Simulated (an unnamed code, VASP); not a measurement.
**Bi2Se3 (Paraguanajuatite): VASP beside the unnamed code**

Wanted: the spread between two codes on one cell, functional and k mesh. The cell comes out of the VASP series on this material, whose earlier steps may have relaxed, scaled or displaced it; both programs get it as it stands.

Main program and level: unnamed code; plane waves, with VASP 6.6.1 beside it; band structure at PBEsol, electric field gradients at PBEsol and band structure at PBEsol, spin-orbit coupling.

### Step 1. Set-up

It takes space group R-3m (No. 166, trigonal). The conventional cell has a = 4.129 Å, b = 4.129 Å, c = 28.557 Å, α = 90.00°, β = 90.00°, γ = 120.00°. Nearest to Bi lie 6 Se at 2.86 to 3.06 Å. Nearest to Se lie 6 Bi at 3.06 Å. Se has 3 Bi at 2.86 Å nearest. Farther neighbours and most contacts between anions are not listed.

As a file:

```cif
data_structure
_symmetry_space_group_name_H-M 'P 1'
_symmetry_Int_Tables_number 1
_cell_length_a 9.8131
_cell_length_b 9.8131
_cell_length_c 9.8131
_cell_angle_alpha 24.291
_cell_angle_beta 24.291
_cell_angle_gamma 24.291
_cell_volume 140.56
loop_
_atom_site_label
_atom_site_type_symbol
_atom_site_fract_x
_atom_site_fract_y
_atom_site_fract_z
_atom_site_occupancy
Bi1 Bi 0.40024 0.40024 0.40024 1
Bi2 Bi 0.59976 0.59976 0.59976 1
Se3 Se 0.00000 0.00000 0.00000 1
Se4 Se 0.21137 0.21137 0.21137 1
Se5 Se 0.78863 0.78863 0.78863 1
```

### Step 2. The unnamed code: band structure, PBEsol

The unnamed code runs on its default PAW (the set named soft_2) files.

The same path points are solved in both programs, so levels can be compared one by one.

File input.yaml:

```yaml
crystal:
  lattice:
    - [2.0646299843, 1.1920146772, 9.5190895912]
    - [-2.0646299843, 1.1920146772, 9.5190895912]
    - [0.0, -2.3840293544, 9.5190895912]
  atoms:
    - { symbol: Bi, position: [0.4002354386, 0.4002354386, 0.4002354386] }
    - { symbol: Bi, position: [0.5997645614, 0.5997645614, 0.5997645614] }
    - { symbol: Se, position: [0.0, 0.0, 0.0] }
    - { symbol: Se, position: [0.2113660863, 0.2113660863, 0.2113660863] }
    - { symbol: Se, position: [0.7886339137, 0.7886339137, 0.7886339137] }
hamiltonian:
  xc: pbesol
  pseudopotentials: { kind: paw }
kpoints:
  mp_grid: { grid: [6, 6, 6] }
  band_path:
    path:
      - [0.0, 0.0, 0.0]
      - [0.13333, 0.0, 0.0]
      - [0.3, 0.0, 0.0]
      - [0.46667, 0.0, 0.0]
      - [0.5, 0.03542, -0.03542]
      - [0.5, 0.09446, -0.09446]
      - [0.5, 0.1535, -0.1535]
      - [0.77983, 0.5, 0.22017]
      - [0.6722, 0.5, 0.3278]
      - [0.56458, 0.5, 0.43542]
      - [0.46667, 0.46667, 0.46667]
      - [0.3, 0.3, 0.3]
      - [0.13333, 0.13333, 0.13333]
      - [0.0, 0.0, 0.0]
      - [0.11285, 0.0, -0.11285]
      - [0.20314, 0.0, -0.20314]
      - [0.31599, 0.0, -0.31599]
      - [0.62915, 0.37085, 0.0]
      - [0.57534, 0.42466, 0.0]
      - [0.52153, 0.47847, 0.0]
      - [0.52153, 0.52153, 0.02362]
      - [0.57534, 0.57534, 0.08266]
      - [0.62915, 0.62915, 0.1417]
      - [0.65068, 0.65068, 0.19865]
      - [0.59686, 0.59686, 0.30627]
      - [0.54305, 0.54305, 0.4139]
      - [0.5, 0.0, 0.0]
      - [0.60763, 0.11285, 0.11285]
      - [0.71525, 0.22571, 0.22571]
      - [0.82288, 0.33856, 0.33856]
    npoints: 1
scf:
  occupations: { method: gaussian, width: 0.05 }
  n_extra_bands: 8
output:
  forces: true
  stress: true
  eigenvalues: true
```

Launch:

```console
$ dft run input.yaml --threads 2 --pin off --max-ram 4608MiB --backend cpu --events-out ev --progress --plain --runs-dir out
```

Numbers of over 12 decimals in the logs are rounded to 6 here.

Output:

```text
basis.fft_grid_basis auto: the FFT boxes are laid along the combinations [[1, 0, -1], [0, 1, -1], [0, 0, 1]] of the cell's own vectors, 4.129, 4.129 and 9.813 Å long. The dense box has 30×30×72 points. Along the cell's own vectors, as sized, it would have 72×72×72, 5.76 times as many. Of the 12 symmetry operations that the crystal satisfies within crystal.symmetry.tolerance (time reversal apart; of a slab, those that [...]
scf.n_extra_bands = 8 over 39 filled bands (N_el = 78.0): the run solves 47 bands
Engine: dft, aarch64-unknown-linux-gnu
Pseudopotentials: kind: paw
Pseudopotential: Bi, paw, valence charge 15, recommended cutoff 420 eV (normal), Bi.paw
Pseudopotential: Se, paw, valence charge 16, recommended cutoff 420 eV (normal), Se.paw
Functional definition: PBEsol
  exchange = pbesol_x
  correlation = pbesol_c
Crystal: 5 atoms, lattice volume = 140.563 Å³
Basis set: ecut = 420 eV, 2731 PW (Γ), FFT grids on a1−a3, a2−a3, a3, exchange–correlation on 60×60×144 points (8 copies of the dense FFT grid, shifted against one another)
Bands: 47, of which v1, the nominal top of the filled ones, is band 39 counted from 1 (38 counted from 0)
Symmetry: 12 space group operations
Space group: R-3m (ITA 166), of the structure as read, at distance tolerance 5.2e-5 Å
k-points: 32 of 216
Non-local potential: Bi, projectors of the file, l = 0: 2, l = 1: 2, l = 2: 2, l = 3: 2
Non-local potential: Se, projectors of the file, l = 0: 2, l = 1: 2, l = 2: 3, l = 3: 1
PAW form: soft (Blöchl's): semilocal exchange-correlation on the pseudo side does not see the compensation charge
PAW frozen core: Bi, regenerated for the run's functional, and the local potential with it (the file was generated under x = pbe(κ = 0.804, μ = 0.219515), c = pbe(β = 0.066725))
PAW frozen core: Se, regenerated for the run's functional, and the local potential with it (the file was generated under x = pbe(κ = 0.804, μ = 0.219515), c = pbe(β = 0.066725))
PAW one-centre angular grid: Bi, 590 points (default); XC on 64 Gauss nodes
PAW one-centre angular grid: Se, 590 points (default); XC on 64 Gauss nodes
Initial density: superposition of atomic densities (neutral atoms: chi_scale 0, normalization atom), corrected by the library's trained network
Initial wavefunctions: pseudopotential atomic-orbital guess
Functional: x = pbesol(κ = 0.804, μ = 0.123457), c = pbesol(β = 0.046)
SCF iter   1: F=—  HF=-40758.528063 eV  |F-HF|=—  |Δ(HF+E_count)|=         —  Δρ=3.24e-3  dr2=4.15e-2  ethr=1.77e-3  ⟨swp⟩=8.0  Hψ=6073  notcnv=0  defer=4
preconditioner: auto → Resta (q_TF=auto, 2.473 Å⁻¹)  ε∞=4.1  [insulator: Δε(μ)=0.058 eV  Ē_g=9.344 eV  σ=0.050 eV  W_gap=0.59  n_scr=36 (ndim 8)  ℏωp=16.6 eV  f_vac=0.031  D(μ)=0.15/eV (n_scr^D=0)  ε∞_Penn≈4.1]
SCF iter   2: F=—  HF=-40758.518884 eV  |F-HF|=—  |Δ(HF+E_count)|=   9.18e-3  Δρ=1.34e-3  dr2=5.68e-3  ethr=5.33e-5  ⟨swp⟩=2.7  Hψ=2526  notcnv=0  defer=54
SCF iter   3: F=—  HF=-40758.518213 eV  |F-HF|=—  |Δ(HF+E_count)|=   6.71e-4  Δρ=7.15e-4  dr2=1.06e-3  ethr=7.28e-6  ⟨swp⟩=1.8  Hψ=1617  notcnv=0  defer=54
SCF iter   4: F=—  HF=-40758.518166 eV  |F-HF|=—  |Δ(HF+E_count)|=   4.67e-5  Δρ=3.27e-4  dr2=2.09e-4  ethr=1.35e-6  ⟨swp⟩=2.2  Hψ=2133  notcnv=0  defer=54
SCF iter   5: F=—  HF=-40758.518170 eV  |F-HF|=—  |Δ(HF+E_count)|=   4.01e-6  Δρ=1.08e-4  dr2=1.97e-5  ethr=2.68e-7  ⟨swp⟩=2.0  Hψ=2014  notcnv=0  defer=54
SCF iter   6: F=—  HF=-40758.518165 eV  |F-HF|=—  |Δ(HF+E_count)|=   5.80e-6  Δρ=2.27e-5  dr2=1.19e-6  ethr=2.53e-8  ⟨swp⟩=2.0  Hψ=2197  notcnv=0  defer=54
SCF iter   7: F=—  HF=-40758.518165 eV  |F-HF|=—  |Δ(HF+E_count)|=   6.50e-7  Δρ=1.03e-5  dr2=1.85e-7  ethr=1.53e-9  ⟨swp⟩=2.0  Hψ=2378  notcnv=0  defer=54
SCF iter   8: F=-40758.518166 eV  HF=-40758.518166 eV  |F-HF|=1.99e-9  |Δ(HF+E_count)|=   2.52e-7  Δρ=2.22e-6  dr2=7.41e-9  ethr=1.28e-10  ⟨swp⟩=10.2  Hψ=6554  notcnv=0
SCF 1 converged in 8 iterations: F = -40758.518166 eV  dr2 = 7.41e-9
  greatest PAW one-centre occupation: 1.000 electrons in one spin orbital (limit 2), on the Se atom at site 4 (counted from 0), in its partial waves of l = 2
NSCF: frozen V_eff on 30 k-points
SCF converged after 8 iterations
Free energy (F): -40758.518166 eV
Harris-Foulkes:  -40758.518166 eV  (|F-HF|=1.99e-9)
Internal energy: -40758.518096 eV  (E = F + TS)
E sigma→0 (E₀):  -40758.518131 eV
Entropy (-TS):   -0.000069 eV (-0.014 meV/atom)
Fermi energy:    9.161221 eV
--- Per-component energies (eV) ---
  E_band       = -1340.983538
  E_kinetic    = 957.805983
  E_local      = -10320.759859  (includes V_loc(G=0)·N_el)
  E_nonlocal   = -650.053512
  E_hartree    = 4588.258840
  E_xc         = -611.686168
  E_vxc        = -583.648520  (∫ρ·V_xc dr)
  E_paw        = -26621.693467  (= ΣΔE_a)
  E_vpaw       = 79.160072  (= ΣTr[D̂ρ^β])
  E_aug_tail   = -0.002723  (compensation charges beyond the density's cutoff)
  E_ewald      = -8103.592047
  E_core_change = 3.204856  (= ΣΔE_core)
  E_smearing   = -0.000069  (= −TS)
  E_closure    = -0.000000  (closes the sum)
  Σ components = -40758.518166   (vs F -40758.518166, Δ=0.00e0)
--- Forces (eV/Å), atoms counted from 1 ---
  atom   1  Bi     0.00000000     0.00000000     0.01941022
  atom   2  Bi    -0.00000000     0.00000000    -0.01941022
  atom   3  Se    -0.00000000     0.00000000     0.00000000
  atom   4  Se     0.00000000     0.00000000     0.00811221
  atom   5  Se     0.00000000    -0.00000000    -0.00811221
  max |Σ_I F_I| component: 1.73e-18 eV/Å
--- Stress (GPa, compression-positive) ---
       -0.013774       0.000000       0.000000
        0.000000      -0.013774      -0.000000
        0.000000       0.000000      -0.034898
  P = ⅓ Tr σ = -0.0208 GPa (-0.208 kbar)
--- Band table (eV; the first three rows and the last of 32) ---
  k-point 0: bands = [... 35 lower, 7.2466, 7.8664, 7.8664, 9.1036, 9.2188, 10.4196, 10.4196, 11.1889, ... 4 higher]
  k-point 1: bands = [... 35 lower, 7.7404, 7.7600, 7.9597, 8.3969, 10.4287, 10.8138, 11.1170, 11.2635, ... 4 higher]
  k-point 2: bands = [... 35 lower, 6.6042, 7.5781, 7.8396, 8.5105, 10.0578, 11.0805, 11.3901, 12.1254, ... 4 higher]
  k-point 31: bands = [... 35 lower, 7.5409, 7.6537, 7.6537, 8.5557, 9.7305, 10.7387, 10.7387, 11.0980, ... 4 higher]
```

It took 8 s on 2 threads of Arm Neoverse V2, shared host; peak memory 0.49 GiB; 16 s of CPU time.

Reading the cycles: dr2 is the Hartree energy of the density residual (eV), the measure of convergence; HF is the Harris–Foulkes estimate of the energy, which meets the free energy F at convergence.

### Step 3. VASP: band structure, PBEsol

The same cell, functional, mesh and smearing now go to VASP, with its own data sets and cutoff.

Lines of VASP's logs that name or quote its potential files are left out.

File INCAR:

```
SYSTEM = Bi2Se3
PREC = Accurate
ENCUT = 400
EDIFF = 1E-06
NELM = 100
ISMEAR = 0
SIGMA = 0.05
LREAL = .FALSE.
ALGO = Normal
GGA = PS
NBANDS = 39
LORBIT = 11
LWAVE = .FALSE.
LCHARG = .FALSE.
KPAR = 4
```

File POSCAR:

```
Bi2Se3
1.0
    2.0646299843      1.1920146772      9.5190895912
   -2.0646299843      1.1920146772      9.5190895912
    0.0000000000     -2.3840293544      9.5190895912
Bi Se
2 3
Direct
    0.4002354386      0.4002354386      0.4002354386
    0.5997645614      0.5997645614      0.5997645614
    0.0000000000      0.0000000000      0.0000000000
    0.2113660863      0.2113660863      0.2113660863
    0.7886339137      0.7886339137      0.7886339137
```

File KPOINTS:

```
Automatic mesh
0
Gamma
6 6 6
0 0 0
```

File KPOINTS_OPT:

```
Line mode
16
Line-mode
Reciprocal
  0.00000000   0.00000000   0.00000000 GAMMA
  0.50000000   0.00000000   0.00000000 L

  0.50000000   0.00000000   0.00000000 L
  0.50000000   0.17712063  -0.17712063 B1

  0.82287937   0.50000000   0.17712063 B
  0.50000000   0.50000000   0.50000000 Z

  0.50000000   0.50000000   0.50000000 Z
  0.00000000   0.00000000   0.00000000 GAMMA

  0.00000000   0.00000000   0.00000000 GAMMA
  0.33856032   0.00000000  -0.33856032 X

  0.66143968   0.33856032   0.00000000 Q
  0.50000000   0.50000000   0.00000000 F

  0.50000000   0.50000000   0.00000000 F
  0.66143968   0.66143968   0.17712063 P1

  0.66143968   0.66143968   0.17712063 P1
  0.50000000   0.50000000   0.50000000 Z

  0.50000000   0.00000000   0.00000000 L
  0.82287937   0.33856032   0.33856032 P
```

The projector-augmented-wave data sets are Bi_d and Se (PBE family, release 64).

Launch:

```console
$ mpirun -np 4 vasp_std
```

Output:

```text
[banner, memory and clock lines left out]
running    4 mpi-ranks, on    1 nodes
 distrk:  each k-point on    1 cores,    4 groups
 distr:  one band on    1 cores,    1 groups

 POSCAR found type information on POSCAR BiSe
 POSCAR found :  2 types and       5 ions
|                                                                             |
|               ----> ADVICE to this user running VASP <----                  |
|                                                                             |
|     You enforced a specific xc type in the INCAR file but a different       |
|     [... a line on the potential file left out ...]
|     I HOPE YOU KNOW WHAT YOU ARE DOING!                                     |
|                                                                             |

 LDA part: xc-table for (Slater+PW92), standard interpolation
 POSCAR, INCAR and KPOINTS ok, starting setup
 FFT: planning ... GRIDC
 FFT: planning ... GRID_SOFT
 FFT: planning ... GRID
 WAVECAR not read
 entering main loop
       N       E                     dE             d eps       ncg     rms          rms(c)
DAV:   1     0.426520590727E+03    0.42652E+03   -0.19250E+04  2504   0.107E+03
DAV:   2     0.276130648691E+02   -0.39891E+03   -0.37537E+03  2542   0.319E+02
DAV:   3    -0.207277563347E+02   -0.48341E+02   -0.46690E+02  3094   0.122E+02
DAV:   4    -0.226998810358E+02   -0.19721E+01   -0.19606E+01  2962   0.269E+01
DAV:   5    -0.227720295682E+02   -0.72149E-01   -0.72140E-01  3487   0.495E+00    0.507E+00
DAV:   6    -0.220569699547E+02    0.71506E+00   -0.67351E-01  3552   0.587E+00    0.315E+00
DAV:   7    -0.220505829934E+02    0.63870E-02   -0.26923E-01  2862   0.194E+00    0.167E+00
DAV:   8    -0.220510217671E+02   -0.43877E-03   -0.37905E-02  3084   0.837E-01    0.490E-01
DAV:   9    -0.220507877166E+02    0.23405E-03   -0.18978E-03  3203   0.304E-01    0.113E-01
DAV:  10    -0.220508698973E+02   -0.82181E-04   -0.66680E-04  2964   0.108E-01    0.517E-02
DAV:  11    -0.220508822345E+02   -0.12337E-04   -0.53979E-05  3050   0.405E-02    0.274E-02
DAV:  12    -0.220508933220E+02   -0.11087E-04   -0.24282E-05  2829   0.206E-02    0.559E-03
DAV:  13    -0.220508934809E+02   -0.15899E-06   -0.13170E-06  2200   0.801E-03
   1 F= -.22050893E+02 E0= -.22050856E+02  d E =-.742756E-04
 Start KPOINTS_OPT (optional k-point list driver)
k-point batch [1-32\144]
       N       E                     dE             ncg
DAV:   1     0.174306375459E+04   -0.28436E+05     2496
DAV:   2    -0.109223035201E+05   -0.12665E+05     2576
DAV:   3    -0.124265828040E+05   -0.15043E+04     3066
DAV:   4    -0.124849080621E+05   -0.58325E+02     2932
DAV:   5    -0.124871496671E+05   -0.22416E+01     3528
DAV:   6    -0.124871945101E+05   -0.44843E-01     3299
DAV:   7    -0.124871954393E+05   -0.92911E-03     3545
DAV:   8    -0.124871954546E+05   -0.15364E-04     3165
DAV:   9    -0.124871954549E+05   -0.27458E-06     1832
[...]
k-point batch [129-144\144]
       N       E                     dE             ncg
DAV:   1     0.109484023013E+05   -0.19272E+05     1248
DAV:   2     0.456556340605E+04   -0.63828E+04     1312
DAV:   3     0.381059160536E+04   -0.75497E+03     1510
DAV:   4     0.378222651190E+04   -0.28365E+02     1472
DAV:   5     0.378110882337E+04   -0.11177E+01     1865
DAV:   6     0.378108812029E+04   -0.20703E-01     1580
DAV:   7     0.378108770688E+04   -0.41341E-03     1873
DAV:   8     0.378108769932E+04   -0.75653E-05     1476
DAV:   9     0.378108769912E+04   -0.19433E-06      953
```

OUTCAR, selected parts (step 3):

```text
ion  position               nearest neighbor table
   1  0.400  0.400  0.400-   5 2.86   5 2.86   5 2.86   3 3.06   3 3.06   3 3.06
   2  0.600  0.600  0.600-   4 2.86   4 2.86   4 2.86   3 3.06   3 3.06   3 3.06
   3  0.000  0.000  0.000-   2 3.06   1 3.06   2 3.06   2 3.06   1 3.06   1 3.06
   4  0.211  0.211  0.211-   2 2.86   2 2.86   2 2.86
   5  0.789  0.789  0.789-   1 2.86   1 2.86   1 2.86

  LATTYP: Found a trigonal (rhomboedric) cell.
 ALAT       =     9.8130862937
 COS(alpha) =     0.9114673997

 Subroutine GETGRP returns: Found 12 space group operations
 (whereof 12 operations were pure point group operations)

The static configuration has the point symmetry D_3d.

 Found     32 irreducible k-points:

   k-points           NKPTS =     32   k-points in BZ     NKDIM =     32   number of bands    NBANDS=     39

   dimension x,y,z NGX =    64 NGY =   64 NGZ =   64
   dimension x,y,z NGXF=   128 NGYF=  128 NGZF=  128

   ENCUT  =  400.0 eV  29.40 Ry    5.42 a.u.  16.00 16.00 16.00*2*pi/ulx,y,z

   NELECT =      48.0000    total number of electrons

 k-points in reciprocal lattice and weights: Automatic mesh
   0.00000000  0.00000000  0.00000000       0.005
   0.16666667  0.00000000 -0.00000000       0.028
   0.33333333  0.00000000 -0.00000000       0.028
   0.50000000 -0.00000000 -0.00000000       0.014
   0.16666667  0.16666667 -0.00000000       0.028
   0.33333333  0.16666667 -0.00000000       0.056
   0.50000000  0.16666667 -0.00000000       0.056
  -0.33333333  0.16666667  0.00000000       0.056
  -0.16666667  0.16666667  0.00000000       0.028
[...]
-0.33333333  0.50000000  0.33333333       0.028
   0.50000000  0.50000000  0.50000000       0.005

 average (electrostatic) potential at core
       1-106.0064       2-106.0064       3 -52.9412       4 -53.0304       5 -53.0304

 E-fermi :   5.0142

 k-point     1 :       0.0000    0.0000    0.0000
  band No.  band energies     occupation
    ...
     20       3.1009      2.00000
     21       3.1009      2.00000
     22       3.7223      2.00000
     23       3.7223      2.00000
     24       4.9582      1.88723
     25       5.0703      0.11277
     26       6.2710      0.00000
     27       6.2710      0.00000
     28       7.0403      0.00000
     29       7.6556      0.00000
    ...

 k-point     2 :       0.1667    0.0000   -0.0000
  band No.  band energies     occupation
    ...
     20       3.0088      2.00000
     21       3.5968      2.00000
     22       3.6109      2.00000
     23       3.8198      2.00000
     24       4.2521      2.00000
     25       6.2780      0.00000
     26       6.6641      0.00000
     27       6.9702      0.00000
     28       7.1161      0.00000
     29       7.6789      0.00000
    ...

 k-point     3 :       0.3333    0.0000   -0.0000
  band No.  band energies     occupation
    ...
     20       2.2284      2.00000
     21       2.4577      2.00000
     22       3.4346      2.00000
     23       3.6958      2.00000
     24       4.3645      2.00000
     25       5.9080      0.00000
     26       6.9341      0.00000
     27       7.2410      0.00000
     28       7.9779      0.00000
     29       8.6187      0.00000
    ...

  Total       -0.0007432     -0.0007432     -0.0221474      0.0000000      0.0000000      0.0000000
  in kB       -0.0084716     -0.0084716     -0.2524426      0.0000000      0.0000000      0.0000000
  external PRESSURE =      -0.0897953 kB  Pullay stress =       0.0000000 kB

  energy-cutoff  :      400.00
  volume of cell :      140.56
      direct lattice vectors                 reciprocal lattice vectors
     2.064629984  1.192014677  9.519089591     0.242174144  0.139819307  0.035017354
    -2.064629984  1.192014677  9.519089591    -0.242174144  0.139819307  0.035017354
     0.000000000 -2.384029354  9.519089591     0.000000000 -0.279638615  0.035017354

 POSITION                                       TOTAL-FORCE (eV/Angst)
 -----------------------------------------------------------------------------------
      0.00000      0.00000     11.42963         0.000000      0.000000      0.007395
      0.00000      0.00000     17.12764         0.000000      0.000000     -0.007395
      0.00000      0.00000      0.00000         0.000000      0.000000     -0.000000
      0.00000      0.00000      6.03604         0.000000     -0.000000     -0.008810
      0.00000      0.00000     22.52123         0.000000      0.000000      0.008810
 -----------------------------------------------------------------------------------
    total drift:                               -0.000000     -0.000000      0.000000

  FREE ENERGIE OF THE ION-ELECTRON SYSTEM (eV)
  ---------------------------------------------------
  free  energy   TOTEN  =       -22.0508934809 eV

  energy  without entropy=      -22.0508192053  energy(sigma->0) =      -22.05085634

 total charge
# of ion       s       p       d       tot
------------------------------------------
    1        1.610   1.074   9.963  12.648
    2        1.610   1.074   9.963  12.648
    3        1.475   2.310   0.023   3.808
    4        1.494   2.248   0.023   3.765
    5        1.494   2.248   0.023   3.765
--------------------------------------------------
tot          7.682   8.955  19.996  36.633

[... 3 further parts left out ...]
```

Spin-orbit coupling is off here; with elements this heavy it splits and shifts levels by tenths of an eV or more.

(Continued in part 2 of 3.)

[Lines on the potential files, build, host, timing and source positions are cut from VASP's logs without a mark.]

[Logs are printed without paths, hosts, clocks, repeated set-up lines and the standing remarks that a program may print on its own settings, such as how far it seeks lower states.]

[Hosts, paths, dates, database ids (printed as entryN), source tags and the programs' standing remarks are cut or masked in the printed files.]
